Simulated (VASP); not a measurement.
# BaTe: band edges, masses and strain

Wanted: where the band edges of BaTe lie, how heavy the carriers are and how strain moves the gap. The start is a computed cell from the Materials Project.

Method: LDA; plane waves and PAW (Ba_sv, Te), in the first sound run; inputs show where later runs differ, in VASP 6.6.1.

## Step 1: Starting point

It takes space group Pm-3m (No. 221, cubic). Conventional cell: a = 4.262 Å, b = 4.262 Å, c = 4.262 Å, α = 90.00°, β = 90.00°, γ = 90.00°. Nearest to Ba lie 8 Te at 3.69 Å. Nearest to Te lie 8 Ba at 3.69 Å. Farther neighbours and most contacts between anions are not listed.

As a file:

```xyz
2
Lattice="4.2625 0.0000 0.0000 0.0000 4.2625 0.0000 0.0000 0.0000 4.2625" Properties=species:S:1:pos:R:3 pbc="T T T"
Ba    0.0000    0.0000    0.0000
Te    2.1312    2.1312    2.1312
```

## Step 2: Relaxation of the atoms

The cell is kept as given; the atoms are relaxed first, so that no residual force shifts the band edges.

File INCAR:

```
SYSTEM = BaTe
PREC = Accurate
ENCUT = 400
EDIFF = 1E-06
NELM = 100
ISMEAR = 0
SIGMA = 0.02
LREAL = .FALSE.
ALGO = Normal
GGA = CA
NBANDS = 14
LORBIT = 11
LWAVE = .FALSE.
LCHARG = .FALSE.
KPAR = 4
IBRION = 2
NSW = 40
ISIF = 2
EDIFFG = -0.005
```

File POSCAR:

```
BaTe
1.0
    4.2624660000      0.0000000000      0.0000000000
    0.0000000000      4.2624660000      0.0000000000
    0.0000000000      0.0000000000      4.2624660000
Ba Te
1 1
Direct
    0.0000000000      0.0000000000      0.0000000000
    0.5000000000      0.5000000000      0.5000000000
```

File KPOINTS:

```
Automatic mesh
0
Gamma
6 6 6
0 0 0
```

The projector-augmented-wave data sets are Ba_sv and Te (LDA family, release 64).

Run with:

```
mpirun -np 4 vasp_std
```

Output:

```text
[banner, memory and clock lines left out]
running    4 mpi-ranks, on    1 nodes
 distrk:  each k-point on    1 cores,    4 groups
 distr:  one band on    1 cores,    1 groups

 POSCAR found type information on POSCAR BaTe
 POSCAR found :  2 types and       2 ions
 LDA part: xc-table for (Slater(with rela. corr.)+CA(PZ))
 , standard interpolation
 POSCAR, INCAR and KPOINTS ok, starting setup
 FFT: planning ... GRIDC
 FFT: planning ... GRID_SOFT
 FFT: planning ... GRID
 WAVECAR not read
 entering main loop
       N       E                     dE             d eps       ncg     rms          rms(c)
DAV:   1     0.691270332818E+02    0.69127E+02   -0.54799E+03   560   0.787E+02
DAV:   2    -0.523429784184E+01   -0.74361E+02   -0.69185E+02   736   0.147E+02
DAV:   3    -0.934191231255E+01   -0.41076E+01   -0.40812E+01   750   0.373E+01
DAV:   4    -0.946274355542E+01   -0.12083E+00   -0.12081E+00   732   0.657E+00
DAV:   5    -0.946528788121E+01   -0.25443E-02   -0.25443E-02   772   0.806E-01    0.369E+00
DAV:   6    -0.933209689506E+01    0.13319E+00   -0.12032E-01   704   0.201E+00    0.233E+00
DAV:   7    -0.931153123309E+01    0.20566E-01   -0.86237E-02   718   0.165E+00    0.705E-01
DAV:   8    -0.931089806315E+01    0.63317E-03   -0.16177E-02   656   0.678E-01    0.167E-01
DAV:   9    -0.931086460905E+01    0.33454E-04   -0.13378E-03   668   0.224E-01    0.693E-02
DAV:  10    -0.931075683095E+01    0.10778E-03   -0.28705E-04   662   0.111E-01    0.166E-02
DAV:  11    -0.931076512787E+01   -0.82969E-05   -0.74846E-05   712   0.422E-02    0.177E-02
DAV:  12    -0.931075840364E+01    0.67242E-05   -0.14275E-05   686   0.205E-02    0.486E-03
DAV:  13    -0.931075804797E+01    0.35567E-06   -0.15829E-06   570   0.573E-03
   1 F= -.93107580E+01 E0= -.93107580E+01  d E =-.931076E+01
 curvature:   0.00 expect dE= 0.000E+00 dE for cont linesearch  0.000E+00
 trial: gam= 0.00000 g(F)=  0.000E+00 g(S)=  0.000E+00 ort = 0.000E+00 (trialstep = 0.100E+01)
 search vector abs. value=  0.100E-09
 reached required accuracy - stopping structural energy minimisation
```

Elapsed: 6.2 s, on 4 MPI ranks of Intel Xeon Platinum 8488C (Sapphire Rapids), shared host; peak memory 0.57 GiB.

The logs omit lines about the potential files and the build; timing stands in the text.

From OUTCAR (step 2):

```text
ion  position               nearest neighbor table
   1  0.000  0.000  0.000-   2 3.69   2 3.69   2 3.69   2 3.69   2 3.69   2 3.69   2 3.69   2 3.69

  LATTYP: Found a simple cubic cell.
 ALAT       =     4.2624660000

 Subroutine GETGRP returns: Found 48 space group operations
 (whereof 48 operations were pure point group operations)

The static configuration has the point symmetry O_h .

 Found     20 irreducible k-points:

   k-points           NKPTS =     20   k-points in BZ     NKDIM =     20   number of bands    NBANDS=     14

   dimension x,y,z NGX =    28 NGY =   28 NGZ =   28
   dimension x,y,z NGXF=    56 NGYF=   56 NGZF=   56

   ENCUT  =  400.0 eV  29.40 Ry    5.42 a.u.   6.95  6.95  6.95*2*pi/ulx,y,z

   NELECT =      16.0000    total number of electrons

 k-points in reciprocal lattice and weights: Automatic mesh
   0.00000000  0.00000000  0.00000000       0.005
   0.16666667  0.00000000  0.00000000       0.028
   0.33333333  0.00000000  0.00000000       0.028
   0.50000000  0.00000000  0.00000000       0.014
   0.16666667  0.16666667  0.00000000       0.056
   0.33333333  0.16666667  0.00000000       0.111
   0.50000000  0.16666667  0.00000000       0.056
   0.33333333  0.33333333  0.00000000       0.056
   0.50000000  0.33333333  0.00000000       0.056
[...]
0.50000000  0.50000000  0.33333333       0.028
   0.50000000  0.50000000  0.50000000       0.005

 average (electrostatic) potential at core
       1 -35.8314       2 -90.3581

 E-fermi :   3.7672

 k-point     1 :       0.0000    0.0000    0.0000
  band No.  band energies     occupation
    ...
      4      -9.4733      2.00000
      5      -6.8022      2.00000
      6       3.2422      2.00000
      7       3.2422      2.00000
      8       3.2422      2.00000
      9       4.2793      0.00000
     10       4.2793      0.00000
     11       5.7554      0.00000
     12       8.1059      0.00000
     13       8.1059      0.00000
    ...

 k-point     2 :       0.1667    0.0000    0.0000
  band No.  band energies     occupation
    ...
      4      -9.4605      2.00000
      5      -6.6101      2.00000
      6       2.0315      2.00000
      7       3.1121      2.00000
      8       3.1121      2.00000
      9       4.4295      0.00000
     10       5.1245      0.00000
     11       6.8139      0.00000
     12       8.1929      0.00000
     13       8.2152      0.00000
    ...

 k-point     3 :       0.3333    0.0000    0.0000
  band No.  band energies     occupation
    ...
      4      -9.4347      2.00000
      5      -6.2389      2.00000
      6       0.7144      2.00000
      7       2.8590      2.00000
      8       2.8590      2.00000
      9       4.8017      0.00000
     10       6.7385      0.00000
     11       8.2418      0.00000
     12       8.3863      0.00000
     13       8.6311      0.00000
    ...

  Total       -1.3759409     -1.3759409     -1.3759409      0.0000000      0.0000000      0.0000000
  in kB      -28.4660750    -28.4660750    -28.4660750      0.0000000      0.0000000      0.0000000
  external PRESSURE =     -28.4660750 kB  Pullay stress =       0.0000000 kB

  energy-cutoff  :      400.00
  volume of cell :       77.44
      direct lattice vectors                 reciprocal lattice vectors
     4.262466000  0.000000000  0.000000000     0.234605977  0.000000000  0.000000000
     0.000000000  4.262466000  0.000000000     0.000000000  0.234605977  0.000000000
     0.000000000  0.000000000  4.262466000     0.000000000  0.000000000  0.234605977

 POSITION                                       TOTAL-FORCE (eV/Angst)
 -----------------------------------------------------------------------------------
      0.00000      0.00000      0.00000         0.000000      0.000000      0.000000
      2.13123      2.13123      2.13123         0.000000      0.000000      0.000000
 -----------------------------------------------------------------------------------
    total drift:                               -0.000000      0.000000      0.000000

  FREE ENERGIE OF THE ION-ELECTRON SYSTEM (eV)
  ---------------------------------------------------
  free  energy   TOTEN  =        -9.3107580480 eV

  energy  without entropy=       -9.3107580480  energy(sigma->0) =       -9.31075805

 reached required accuracy - stopping structural energy minimisation

 total charge
# of ion       s       p       d       tot
------------------------------------------
    1        2.007   5.582   0.266   7.855
    2        1.353   2.088   0.006   3.447
--------------------------------------------------
tot          3.360   7.670   0.272  11.302

[... 3 further parts left out ...]
```

The gap is read on the k-mesh alone, so it is an upper bound where the band edges lie off the mesh. Harder data sets than Ba_sv exist (the GW ones), and pressures, volumes and forces can shift noticeably with them. The run keeps the 48 symmetry operations of its start, so it cannot find a distortion of lower symmetry.

The forces vanish from the start, and no atom moves.

This step gave:

```yaml
scf_cycles: 13
electrons: 16
bands: 14
irreducible_k_points: 20
symmetry_operations: 48
free_energy_toten: -9.311 eV
fermi_energy: 3.767 eV
pressure: -2.847 GPa
metallic: no
valence_top_at_k: 0.5, 0.5, 0
conduction_bottom_at_k: 0, 0, 0
least_direct_gap_at_k: 0.5, 0.5, 0
gap_on_the_k_mesh: 0.6615 eV
least_direct_gap_on_the_k_mesh: 0.8373 eV
```

## Step 3: Bands on a dense mesh

A dense even mesh and a path are solved together, since either alone can miss a band edge.

Edit INCAR of step 2 so:

```diff
@@ -10,3 +10,3 @@
 GGA = CA
-NBANDS = 14
+NBANDS = 20
 LORBIT = 11
@@ -15,5 +15,2 @@
 KPAR = 4
-IBRION = 2
-NSW = 40
 ISIF = 2
-EDIFFG = -0.005
```

POSCAR is that of step 2.

File KPOINTS:

```
Automatic mesh
0
Gamma
10 10 10
0 0 0
```

File KPOINTS_OPT:

```
Line mode
24
Line-mode
Reciprocal
  0.00000000   0.00000000   0.00000000 GAMMA
  0.00000000   0.50000000   0.00000000 X

  0.00000000   0.50000000   0.00000000 X
  0.50000000   0.50000000   0.00000000 M

  0.50000000   0.50000000   0.00000000 M
  0.00000000   0.00000000   0.00000000 GAMMA

  0.00000000   0.00000000   0.00000000 GAMMA
  0.50000000   0.50000000   0.50000000 R

  0.50000000   0.50000000   0.50000000 R
  0.00000000   0.50000000   0.00000000 X

  0.50000000   0.50000000   0.00000000 M
  0.50000000   0.50000000   0.50000000 R
```

Run with:

```
mpirun -np 4 vasp_std
```

Output:

```text
[... set-up lines as in an earlier step ...]
 entering main loop
       N       E                     dE             d eps       ncg     rms          rms(c)
DAV:   1     0.614876239323E+02    0.61488E+02   -0.52905E+03  2240   0.550E+02
DAV:   2    -0.611611516917E+01   -0.67604E+02   -0.63201E+02  2992   0.122E+02
DAV:   3    -0.940417224612E+01   -0.32881E+01   -0.32607E+01  2920   0.251E+01
DAV:   4    -0.946679080598E+01   -0.62619E-01   -0.62579E-01  2868   0.351E+00
DAV:   5    -0.946840147707E+01   -0.16107E-02   -0.16107E-02  2856   0.481E-01    0.370E+00
DAV:   6    -0.933740701599E+01    0.13099E+00   -0.55051E-02  2460   0.140E+00    0.227E+00
DAV:   7    -0.931703643031E+01    0.20371E-01   -0.44268E-02  2908   0.112E+00    0.728E-01
DAV:   8    -0.931633094490E+01    0.70549E-03   -0.10321E-02  2424   0.439E-01    0.197E-01
DAV:   9    -0.931626896816E+01    0.61977E-04   -0.52879E-04  2636   0.130E-01    0.949E-02
DAV:  10    -0.931618648527E+01    0.82483E-04   -0.16632E-04  2500   0.715E-02    0.317E-02
DAV:  11    -0.931618933456E+01   -0.28493E-05   -0.25865E-05  2644   0.213E-02    0.252E-02
DAV:  12    -0.931619020871E+01   -0.87415E-06   -0.68057E-07  2116   0.363E-03
   1 F= -.93161902E+01 E0= -.93161902E+01  d E =-.539498E-18
 Start KPOINTS_OPT (optional k-point list driver)
k-point batch [1-56\144]
       N       E                     dE             ncg
DAV:   1    -0.187376609176E+04   -0.17485E+05     2240
DAV:   2    -0.571344647833E+04   -0.38397E+04     2996
DAV:   3    -0.590816602313E+04   -0.19472E+03     2840
DAV:   4    -0.591249387904E+04   -0.43279E+01     2980
DAV:   5    -0.591256013418E+04   -0.66255E-01     2720
DAV:   6    -0.591256205180E+04   -0.19176E-02     2872
DAV:   7    -0.591256212052E+04   -0.68723E-04     2432
DAV:   8    -0.591256212313E+04   -0.26093E-05     1876
DAV:   9    -0.591256212326E+04   -0.12980E-06     1556
[...]
k-point batch [113-144\144]
       N       E                     dE             ncg
DAV:   1     0.988747603163E+04   -0.15687E+05     1280
DAV:   2     0.784540383875E+04   -0.20421E+04     1816
DAV:   3     0.775252479100E+04   -0.92879E+02     1652
DAV:   4     0.775054051535E+04   -0.19843E+01     1648
DAV:   5     0.775048888244E+04   -0.51633E-01     1572
DAV:   6     0.775048750675E+04   -0.13757E-02     1604
DAV:   7     0.775048746416E+04   -0.42586E-04     1496
DAV:   8     0.775048746286E+04   -0.13016E-05     1072
DAV:   9     0.775048746276E+04   -0.97480E-07      960
```

The job ended after 39 s (4 MPI ranks; peak memory 0.84 GiB; 2.5 min of CPU time).

OUTCAR, selected parts (step 3):

```text
The static configuration has the point symmetry O_h .

 Found     56 irreducible k-points:

   k-points           NKPTS =     56   k-points in BZ     NKDIM =     56   number of bands    NBANDS=     20

   NELECT =      16.0000    total number of electrons

 E-fermi :   3.7249

 k-point     1 :       0.0000    0.0000    0.0000
  band No.  band energies     occupation
    ...
      4      -9.4694      2.00000
      5      -6.8089      2.00000
      6       3.2371      2.00000
      7       3.2371      2.00000
      8       3.2371      2.00000
      9       4.2801      0.00000
     10       4.2801      0.00000
     11       5.7537      0.00000
     12       8.1080      0.00000
     13       8.1080      0.00000
    ...

 k-point     2 :       0.1000    0.0000    0.0000
  band No.  band energies     occupation
    ...
      4      -9.4645      2.00000
      5      -6.7343      2.00000
      6       2.6434      2.00000
      7       3.1873      2.00000
      8       3.1873      2.00000
      9       4.3354      0.00000
     10       4.6757      0.00000
     11       6.2089      0.00000
     12       8.1405      0.00000
     13       8.1434      0.00000
    ...

  Total       -1.3866587     -1.3866587     -1.3866587     -0.0000000     -0.0000000      0.0000000
  in kB      -28.6878081    -28.6878081    -28.6878081     -0.0000000     -0.0000000      0.0000000
  external PRESSURE =     -28.6878081 kB  Pullay stress =       0.0000000 kB

  FREE ENERGIE OF THE ION-ELECTRON SYSTEM (eV)
  ---------------------------------------------------
  free  energy   TOTEN  =        -9.3161902087 eV

  energy  without entropy=       -9.3161902087  energy(sigma->0) =       -9.31619021

 total charge
# of ion       s       p       d       tot
------------------------------------------
    1        2.007   5.582   0.266   7.855
    2        1.354   2.086   0.007   3.446
--------------------------------------------------
tot          3.361   7.668   0.273  11.302

[... 7 parts as in an earlier step ...]

[... 6 further parts left out ...]
```

Numbers from this step:

* SCF cycles: 12
* bands: 20
* irreducible k-points: 56
* free energy (TOTEN): -9.316 eV
* Fermi energy: 3.725 eV
* pressure: -2.869 GPa
* least gap on mesh and path: 0.6673 eV
* least direct gap on mesh and path: 0.8431 eV

The electronic bands at the labelled points (eV, zero at the valence-band top; v1 is the highest filled band, c1 the lowest empty one):

```csv
point,v3,v2,v1,c1,c2,c3,c4
Γ,-0.38,-0.38,-0.38,0.67,0.67,2.14,4.49
0.48 of the way,-2.22,-0.62,-0.62,0.96,2.13,3.89,4.66
X,-3.42,-0.88,-0.88,1.44,4.81,4.82,4.83
0.48 of the way,-2.87,-1.52,-0.55,1.61,3.28,3.63,4.15
M,-2.04,-2.04,0.00,0.84,2.43,2.85,2.85
0.48 of the way,-2.35,-1.59,-0.55,1.68,2.94,3.32,3.47
Γ,-0.38,-0.38,-0.38,0.67,0.67,2.14,4.49
0.48 of the way,-1.80,-1.76,-1.76,2.52,2.52,3.52,4.66
R,-2.91,-2.91,-2.91,4.65,4.65,4.65,6.21
0.48 of the way,-2.61,-2.17,-1.30,2.43,2.61,3.02,5.52
X,-3.42,-0.88,-0.88,1.44,4.81,4.82,4.83
jump to M,-2.04,-2.04,0.00,0.84,2.43,2.85,2.85
0.48 of the way,-2.48,-2.48,-1.76,2.06,3.53,3.53,4.64
R,-2.91,-2.91,-2.91,4.65,4.65,4.65,6.21
```

Of the projections kept (Ba, Te), the largest for each band there; the rest of the weight can lie on other orbitals:

```csv
point,v3,v2,v1,c1,c2,c3,c4
Γ,Te 0.95,Te 0.95,Te 0.95,Ba 0.95,Ba 0.95,Ba 0.50,Ba 0.96
X,Te 0.79,Te 0.81,Te 0.81,Ba 1.00,Te 1.00,Ba 0.76,Te 0.55
M,Te 0.85,Te 0.85,Te 1.00,Ba 0.93,Ba 0.76,Ba 0.93,Ba 0.93
Γ,Te 0.95,Te 0.95,Te 0.95,Ba 0.95,Ba 0.95,Ba 0.50,Ba 0.96
R,Te 0.76,Te 0.76,Te 0.76,Ba 0.67,Ba 0.67,Ba 0.67,Ba 0.69
X,Te 0.79,Te 0.81,Te 0.81,Ba 1.00,Te 1.00,Ba 0.76,Te 0.55
```

At this level the gap is 0.67 eV. At -2.9 GPa the cell is away from the equilibrium volume of this level: left free, it would shrink.

(Part 1 of 6 ends here.)

[Lines on the potential files, build, host, timing and source positions are cut from VASP's logs without a mark.]

[Logs are printed without paths, hosts, clocks, repeated set-up lines and the standing remarks that a program may print on its own settings, such as how far it seeks lower states.]

[Hosts, paths, dates, database ids (printed as entryN), source tags and the programs' standing remarks are cut or masked in the printed files.]

[In band tables of VASP the shares of atoms and orbitals are scaled to a sum of 1 inside the atoms' spheres.]
